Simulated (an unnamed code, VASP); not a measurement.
# Cross-check of TaC between VASP and the unnamed code, part 2 of 3

Wanted: the spread between two codes on one cell, functional and k mesh. The cell is taken from a series of runs on this material, whose earlier steps may have relaxed, scaled, displaced or heated it; both programs get it as it stands.

VASP 6.6.1 and the unnamed code.

So far: The starting structure; the unnamed code: zone-centre phonons, PBEsol, pair 1.

### Step 3. VASP: zone-centre phonons, PBEsol, pair 1

Level of this step: PBEsol; plane waves and PAW (C, Ta_pv) (VASP).

The same cell, functional, mesh and smearing now go to VASP, with its own data sets.

Lines of VASP's logs that name or quote its potential files are left out.

INCAR reads:

```
SYSTEM = TaC
PREC = Accurate
ENCUT = 600
EDIFF = 1E-08
NELM = 120
ISMEAR = 1
SIGMA = 0.2
LREAL = .FALSE.
ALGO = Normal
GGA = PS
NBANDS = 13
LASPH = .TRUE.
LORBIT = 11
LWAVE = .FALSE.
LCHARG = .FALSE.
ISIF = 2
IBRION = 8
GGA_COMPAT = .FALSE.
KPAR = 2
```

POSCAR reads:

```
TaC
1.0
    0.0000000000      2.1975637974      2.2252924453
    2.1975637974      0.0000000000      2.2252924453
    2.1975637974      2.1975637974      0.0000000000
C Ta
1 1
Direct
    0.5000000000      0.5000000000      0.5000000000
    0.0000000000      0.0000000000      0.0000000000
```

KPOINTS reads:

```
Automatic mesh
0
Gamma
16 16 16
0 0 0
```

The projector-augmented-wave data sets are C and Ta_pv (PBE family, release 64).

The run is started by

```console
> mpirun -np 2 vasp_std
```

Numbers of over 12 decimals in the logs are rounded to 6 here.

The program printed:

```text
[banner, memory and clock lines left out]
running    2 mpi-ranks, on    1 nodes
 distrk:  each k-point on    1 cores,    2 groups
 distr:  one band on    1 cores,    1 groups

 POSCAR found type information on POSCAR C Ta
 POSCAR found :  2 types and       2 ions
|                                                                             |
|               ----> ADVICE to this user running VASP <----                  |
|                                                                             |
|     You enforced a specific xc type in the INCAR file but a different       |
|     [... a line on the potential file left out ...]
|     I HOPE YOU KNOW WHAT YOU ARE DOING!                                     |
|                                                                             |

 LDA part: xc-table for (Slater+PW92), standard interpolation
 POSCAR, INCAR and KPOINTS ok, starting setup
 FFT: planning ... GRIDC
 FFT: planning ... GRID_SOFT
 FFT: planning ... GRID
 WAVECAR not read
 entering main loop
       N       E                     dE             d eps       ncg     rms          rms(c)
DAV:   1     0.878458708139E+02    0.87846E+02   -0.87029E+03  9074   0.127E+03
DAV:   2    -0.236801556001E+02   -0.11153E+03   -0.10656E+03 10912   0.321E+02
DAV:   3    -0.267358905458E+02   -0.30557E+01   -0.30261E+01 11154   0.472E+01
DAV:   4    -0.267578767887E+02   -0.21986E-01   -0.21927E-01 10079   0.425E+00
DAV:   5    -0.267580180188E+02   -0.14123E-03   -0.14122E-03 11129   0.316E-01    0.261E+01
DAV:   6    -0.235814490976E+02    0.31766E+01   -0.82104E+00 10548   0.261E+01    0.995E+00
DAV:   7    -0.235448736979E+02    0.36575E-01   -0.40074E-01 10609   0.497E+00    0.628E+00
DAV:   8    -0.235165466187E+02    0.28327E-01   -0.97468E-02 10744   0.232E+00    0.111E+00
DAV:   9    -0.235116745494E+02    0.48721E-02   -0.13411E-02 10614   0.738E-01    0.117E-01
DAV:  10    -0.235116364827E+02    0.38067E-04   -0.70986E-04 11225   0.325E-01    0.414E-02
DAV:  11    -0.235116058869E+02    0.30596E-04   -0.57452E-05 10829   0.773E-02    0.887E-03
DAV:  12    -0.235116057239E+02    0.16298E-06   -0.73945E-06 10869   0.241E-02    0.339E-03
DAV:  13    -0.235116053462E+02    0.37766E-06   -0.26871E-07 11084   0.463E-03    0.284E-03
DAV:  14    -0.235116053341E+02    0.12137E-07   -0.59318E-08 10784   0.195E-03    0.211E-04
DAV:  15    -0.235116053402E+02   -0.60545E-08   -0.16328E-09  4917   0.387E-04
   1 F= -.23511605E+02 E0= -.23512429E+02  d E =0.246958E-02
 Linear response reoptimize wavefunctions to high precision
DAV:   1    -0.235116053406E+02   -0.44861E-09   -0.21182E-10  5532   0.141E-04
DAV:   2    -0.235116053406E+02   -0.52296E-11   -0.19630E-11  4672   0.381E-05
 Linear response DOF=           4
 Linear response progress:
  Degree of freedom:   1/  4
       N       E                     dE             d eps       ncg     rms          rms(c)
RMM:   1    -0.125205641584E+00   -0.12521E+00    0.29453E-02 35535   0.217E+00
RMM:   2    -0.120390899350E+00    0.48147E-02   -0.34810E-03 27828   0.410E-01    0.154E-01
RMM:   3    -0.120711774071E+00   -0.32087E-03   -0.86861E-04 24574   0.185E-01    0.724E-02
RMM:   4    -0.121592197258E+00   -0.88042E-03   -0.45930E-04 26010   0.129E-01    0.171E-02
RMM:   5    -0.121631465369E+00   -0.39268E-04   -0.18979E-05 28772   0.338E-02    0.340E-03
RMM:   6    -0.121643945115E+00   -0.12480E-04   -0.15048E-06 28975   0.780E-03    0.129E-03
RMM:   7    -0.121635363657E+00    0.85815E-05   -0.17660E-07 29306   0.241E-03    0.230E-04
RMM:   8    -0.121637786949E+00   -0.24233E-05   -0.30973E-08 29915   0.779E-04    0.119E-04
RMM:   9    -0.121636484482E+00    0.13025E-05   -0.28637E-09 29121   0.299E-04    0.140E-05
RMM:  10    -0.121636446083E+00    0.38399E-07   -0.19639E-09 33189   0.922E-05    0.816E-06
RMM:  11    -0.121636511753E+00   -0.65670E-07   -0.34993E-09 30975   0.280E-05    0.254E-06
RMM:  12    -0.121636533163E+00   -0.21410E-07    0.27251E-09 30329   0.103E-05    0.112E-06
RMM:  13    -0.121636534222E+00   -0.10591E-08   -0.17462E-10 22202   0.359E-06    0.857E-07
 first order change of Fermi-energy   0.13347E-03
 force on displaced ion       1 direction 1 : -14.982   0.000   0.000
 Linear response progress:
  Degree of freedom:   2/  4
       N       E                     dE             d eps       ncg     rms          rms(c)
RMM:   1    -0.123718542576E+00   -0.12372E+00    0.35275E-02 19914   0.212E+00
RMM:   2    -0.119658690994E+00    0.40599E-02   -0.33121E-03 15623   0.398E-01    0.150E-01
RMM:   3    -0.119980463665E+00   -0.32177E-03   -0.81856E-04 13716   0.179E-01    0.705E-02
RMM:   4    -0.120842275383E+00   -0.86181E-03   -0.44077E-04 14383   0.126E-01    0.165E-02
RMM:   5    -0.120873771453E+00   -0.31496E-04   -0.17202E-05 16145   0.320E-02    0.321E-03
RMM:   6    -0.120882439518E+00   -0.86681E-05   -0.12686E-06 16086   0.724E-03    0.115E-03
RMM:   7    -0.120874615817E+00    0.78237E-05   -0.15634E-07 16519   0.224E-03    0.215E-04
RMM:   8    -0.120876732371E+00   -0.21166E-05   -0.54118E-08 16586   0.701E-04    0.109E-04
RMM:   9    -0.120875537582E+00    0.11948E-05   -0.13058E-08 16198   0.274E-04    0.147E-05
RMM:  10    -0.120875450540E+00    0.87042E-07   -0.35288E-09 18350   0.827E-05    0.822E-06
RMM:  11    -0.120875528100E+00   -0.77560E-07   -0.70922E-09 16815   0.273E-05    0.174E-06
RMM:  12    -0.120875550503E+00   -0.22403E-07    0.25578E-09 16967   0.962E-06    0.903E-07
RMM:  13    -0.120875548871E+00    0.16327E-08   -0.77261E-10 12116   0.325E-06    0.407E-07
 first order change of Fermi-energy  -0.72824E-05
 force on displaced ion       1 direction 3 :   0.000   0.000 -12.580
 Linear response progress:
  Degree of freedom:   3/  4
       N       E                     dE             d eps       ncg     rms          rms(c)
RMM:   1    -0.140051391671E+00   -0.14005E+00    0.10934E+01 16659   0.266E+01
RMM:   2    -0.169383832006E+00   -0.29332E-01   -0.27126E-02 24790   0.159E+00    0.124E-01
RMM:   3    -0.168392160074E+00    0.99167E-03   -0.20004E-03 29769   0.348E-01    0.610E-02
RMM:   4    -0.167600728427E+00    0.79143E-03   -0.27137E-04 31608   0.131E-01    0.205E-02
RMM:   5    -0.167357969567E+00    0.24276E-03   -0.23538E-05 32281   0.294E-02    0.493E-03
RMM:   6    -0.167339588497E+00    0.18381E-04   -0.35578E-06 30953   0.101E-02    0.999E-04
RMM:   7    -0.167336001841E+00    0.35867E-05   -0.25873E-06 33007   0.330E-03    0.339E-04
RMM:   8    -0.167336858428E+00   -0.85659E-06   -0.42802E-07 32480   0.136E-03    0.109E-04
RMM:   9    -0.167338088468E+00   -0.12300E-05   -0.11993E-07 31074   0.653E-04    0.339E-05
RMM:  10    -0.167338407735E+00   -0.31927E-06   -0.22922E-08 32707   0.335E-04    0.146E-05
RMM:  11    -0.167338551843E+00   -0.14411E-06    0.34756E-08 34420   0.175E-04    0.167E-06
RMM:  12    -0.167338568941E+00   -0.17098E-07    0.87724E-09 33883   0.950E-05    0.212E-06
RMM:  13    -0.167338516682E+00    0.52259E-07    0.17763E-08 30167   0.607E-05    0.657E-06
RMM:  14    -0.167338553678E+00   -0.36996E-07    0.12088E-08 28190   0.378E-05    0.487E-06
RMM:  15    -0.167338595734E+00   -0.42056E-07    0.84335E-09 29930   0.256E-05    0.265E-06
RMM:  16    -0.167338607711E+00   -0.11977E-07    0.66332E-09 27733   0.143E-05    0.225E-06
RMM:  17    -0.167338630192E+00   -0.22481E-07    0.47013E-09 27201   0.106E-05    0.113E-06
RMM:  18    -0.167338650578E+00   -0.20385E-07    0.28261E-09 27235   0.759E-06    0.923E-08
 first order change of Fermi-energy  -0.26301E-05
 force on displaced ion       2 direction 1 : -14.977   0.000   0.000
 Linear response progress:
  Degree of freedom:   4/  4
       N       E                     dE             d eps       ncg     rms          rms(c)
RMM:   1    -0.142076694411E+00   -0.14208E+00    0.10763E+01  9458   0.263E+01
RMM:   2    -0.170922325127E+00   -0.28846E-01   -0.27255E-02 13920   0.160E+00    0.115E-01
RMM:   3    -0.169995935755E+00    0.92639E-03   -0.19315E-03 16638   0.338E-01    0.570E-02
RMM:   4    -0.169239649342E+00    0.75629E-03   -0.24868E-04 17601   0.123E-01    0.199E-02
RMM:   5    -0.168986575977E+00    0.25307E-03   -0.22916E-05 17965   0.281E-02    0.451E-03
RMM:   6    -0.168975308599E+00    0.11267E-04   -0.38121E-06 17199   0.992E-03    0.942E-04
RMM:   7    -0.168973071098E+00    0.22375E-05   -0.35989E-06 18464   0.321E-03    0.338E-04
RMM:   8    -0.168973684724E+00   -0.61363E-06   -0.12385E-06 17980   0.132E-03    0.101E-04
RMM:   9    -0.168974811723E+00   -0.11270E-05   -0.32672E-07 17389   0.618E-04    0.330E-05
RMM:  10    -0.168975123871E+00   -0.31215E-06   -0.31102E-07 18197   0.312E-04    0.136E-05
RMM:  11    -0.168975266581E+00   -0.14271E-06   -0.89097E-08 19272   0.162E-04    0.188E-06
RMM:  12    -0.168975279566E+00   -0.12985E-07   -0.63728E-08 19021   0.893E-05    0.176E-06
RMM:  13    -0.168975255423E+00    0.24143E-07   -0.26155E-08 16523   0.535E-05    0.415E-06
RMM:  14    -0.168975264333E+00   -0.89103E-08   -0.13258E-08 13667   0.321E-05    0.419E-06
 first order change of Fermi-energy   0.17657E-03
 force on displaced ion       2 direction 3 :   0.000   0.000 -12.577
 Linear response finished
```

From OUTCAR (step 3):

```text
ion  position               nearest neighbor table
   1  0.500  0.500  0.500-   2 2.20   2 2.20   2 2.20   2 2.20   2 2.23   2 2.23
   2  0.000  0.000  0.000-   1 2.20   1 2.20   1 2.20   1 2.20   1 2.23   1 2.23

  LATTYP: Found a body centered tetragonal cell.
 ALAT       =     3.1078245265
 C/A-ratio  =     1.4320579726

 Subroutine GETGRP returns: Found 16 space group operations
 (whereof 16 operations were pure point group operations)

The static configuration has the point symmetry D_4h.

 Found    349 irreducible k-points:

   k-points           NKPTS =    349   k-points in BZ     NKDIM =    349   number of bands    NBANDS=     13

   dimension x,y,z NGX =    28 NGY =   28 NGZ =   28
   dimension x,y,z NGXF=    56 NGYF=   56 NGZF=   56

   ENCUT  =  600.0 eV  44.10 Ry    6.64 a.u.   6.25  6.25  6.21*2*pi/ulx,y,z

   NELECT =      15.0000    total number of electrons

 k-points in reciprocal lattice and weights: Automatic mesh
   0.00000000  0.00000000  0.00000000       0.000
   0.06250000 -0.00000000  0.00000000       0.002
   0.12500000 -0.00000000  0.00000000       0.002
   0.18750000 -0.00000000  0.00000000       0.002
   0.25000000 -0.00000000  0.00000000       0.002
   0.31250000  0.00000000  0.00000000       0.002
   0.37500000 -0.00000000  0.00000000       0.002
   0.43750000 -0.00000000  0.00000000       0.002
   0.50000000 -0.00000000  0.00000000       0.001
[...]
-0.31250000  0.18750000  0.50000000       0.001
  -0.25000000  0.25000000  0.50000000       0.000

 average (electrostatic) potential at core
       1 -46.6262       2 -34.6283

  Total        1.4086886      1.4086886      0.1103941      0.0000000      0.0000000      0.0000000
  in kB      105.0087551    105.0087551      8.2291799      0.0000000      0.0000000      0.0000000
  external PRESSURE =      72.7488967 kB  Pullay stress =       0.0000000 kB

  energy-cutoff  :      600.00
  volume of cell :       21.49
      direct lattice vectors                 reciprocal lattice vectors
     0.000000000  2.197563797  2.225292445    -0.227524680  0.227524680  0.224689569
     2.197563797  0.000000000  2.225292445     0.227524680 -0.227524680  0.224689569
     2.197563797  2.197563797  0.000000000     0.227524680  0.227524680 -0.224689569

 POSITION                                       TOTAL-FORCE (eV/Angst)
 -----------------------------------------------------------------------------------
      2.19756      2.19756      2.22529         0.000000     -0.000000      0.000000
      0.00000      0.00000      0.00000        -0.000000      0.000000     -0.000000
 -----------------------------------------------------------------------------------
    total drift:                                0.000000      0.000000      0.000000

 Eigenvectors and eigenvalues of the dynamical matrix
 ----------------------------------------------------

   1 f  =   18.030233 THz   113.287297 2PiTHz  601.423846 cm-1    74.567020 meV
             X         Y         Z           dx          dy          dz
      2.197564  2.197564  2.225292     0.000000    0.968387    0.000000
      0.000000  0.000000  0.000000     0.000000   -0.249454    0.000000

   2 f  =   18.030233 THz   113.287297 2PiTHz  601.423846 cm-1    74.567020 meV
             X         Y         Z           dx          dy          dz
      2.197564  2.197564  2.225292     0.968387    0.000000    0.000000
      0.000000  0.000000  0.000000    -0.249454    0.000000    0.000000

   3 f  =   16.521851 THz   103.809851 2PiTHz  551.109628 cm-1    68.328855 meV
             X         Y         Z           dx          dy          dz
      2.197564  2.197564  2.225292     0.000000    0.000000    0.968385
      0.000000  0.000000  0.000000     0.000000    0.000000   -0.249462

   4 f/i=    0.000514 THz     0.003228 2PiTHz    0.017134 cm-1     0.002124 meV
             X         Y         Z           dx          dy          dz
      2.197564  2.197564  2.225292     0.000000    0.000000   -0.249462
      0.000000  0.000000  0.000000     0.000000    0.000000   -0.968385

   5 f/i=    0.000717 THz     0.004507 2PiTHz    0.023927 cm-1     0.002967 meV
             X         Y         Z           dx          dy          dz
      2.197564  2.197564  2.225292     0.000000   -0.249454    0.000000
      0.000000  0.000000  0.000000     0.000000   -0.968387    0.000000

   6 f/i=    0.000717 THz     0.004507 2PiTHz    0.023927 cm-1     0.002967 meV
             X         Y         Z           dx          dy          dz
      2.197564  2.197564  2.225292    -0.249454    0.000000    0.000000
      0.000000  0.000000  0.000000    -0.968387    0.000000    0.000000

 ELASTIC MODULI CONTR FROM IONIC RELAXATION (kBar)
 Direction    XX          YY          ZZ          XY          YZ          ZX
 --------------------------------------------------------------------------------
 XX           0.0000      0.0000      0.0000      0.0000      0.0000      0.0000
 YY           0.0000      0.0000      0.0000      0.0000      0.0000      0.0000
 ZZ           0.0000      0.0000      0.0000      0.0000      0.0000      0.0000
 XY           0.0000      0.0000      0.0000      0.0000      0.0000      0.0000
 YZ           0.0000      0.0000      0.0000      0.0000      0.0000      0.0000
 ZX           0.0000      0.0000      0.0000      0.0000      0.0000      0.0000
 --------------------------------------------------------------------------------
```

### Step 4. Comparison

Known differences besides the potentials themselves: the data sets hold 17 valence electrons in the unnamed code (on its PAW soft_1 files) and 15 in VASP; the cutoff is 420 eV in the unnamed code and 600 eV in VASP; the unnamed code makes its cores anew for this functional, VASP keeps those of its PBE data sets. Total energies have different zeros and are not compared.

The two programs side by side:

| quantity | unnamed code | VASP | difference |
| --- | --- | --- | --- |
| optical mode 1 (cm⁻¹) | 550.1 | 551.1 | -0.17 % |
| optical mode 2 to 3 (cm⁻¹) | 600.2 | 601.4 | -0.20 % |

Modes are paired by rising frequency, not by their patterns, so a pair may set unlike modes beside each other; they are those without the splitting of longitudinal modes.

(Continued in part 3 of 3.)

[Lines on the potential files, build, host, timing and source positions are cut from VASP's logs without a mark.]

[Logs are printed without paths, hosts, clocks, repeated set-up lines and the standing remarks that a program may print on its own settings, such as how far it seeks lower states.]

[Hosts, paths, dates, database ids (printed as entryN), source tags and the programs' standing remarks are cut or masked in the printed files.]

[VASP runs that did not converge can be left out without a line of their own.]
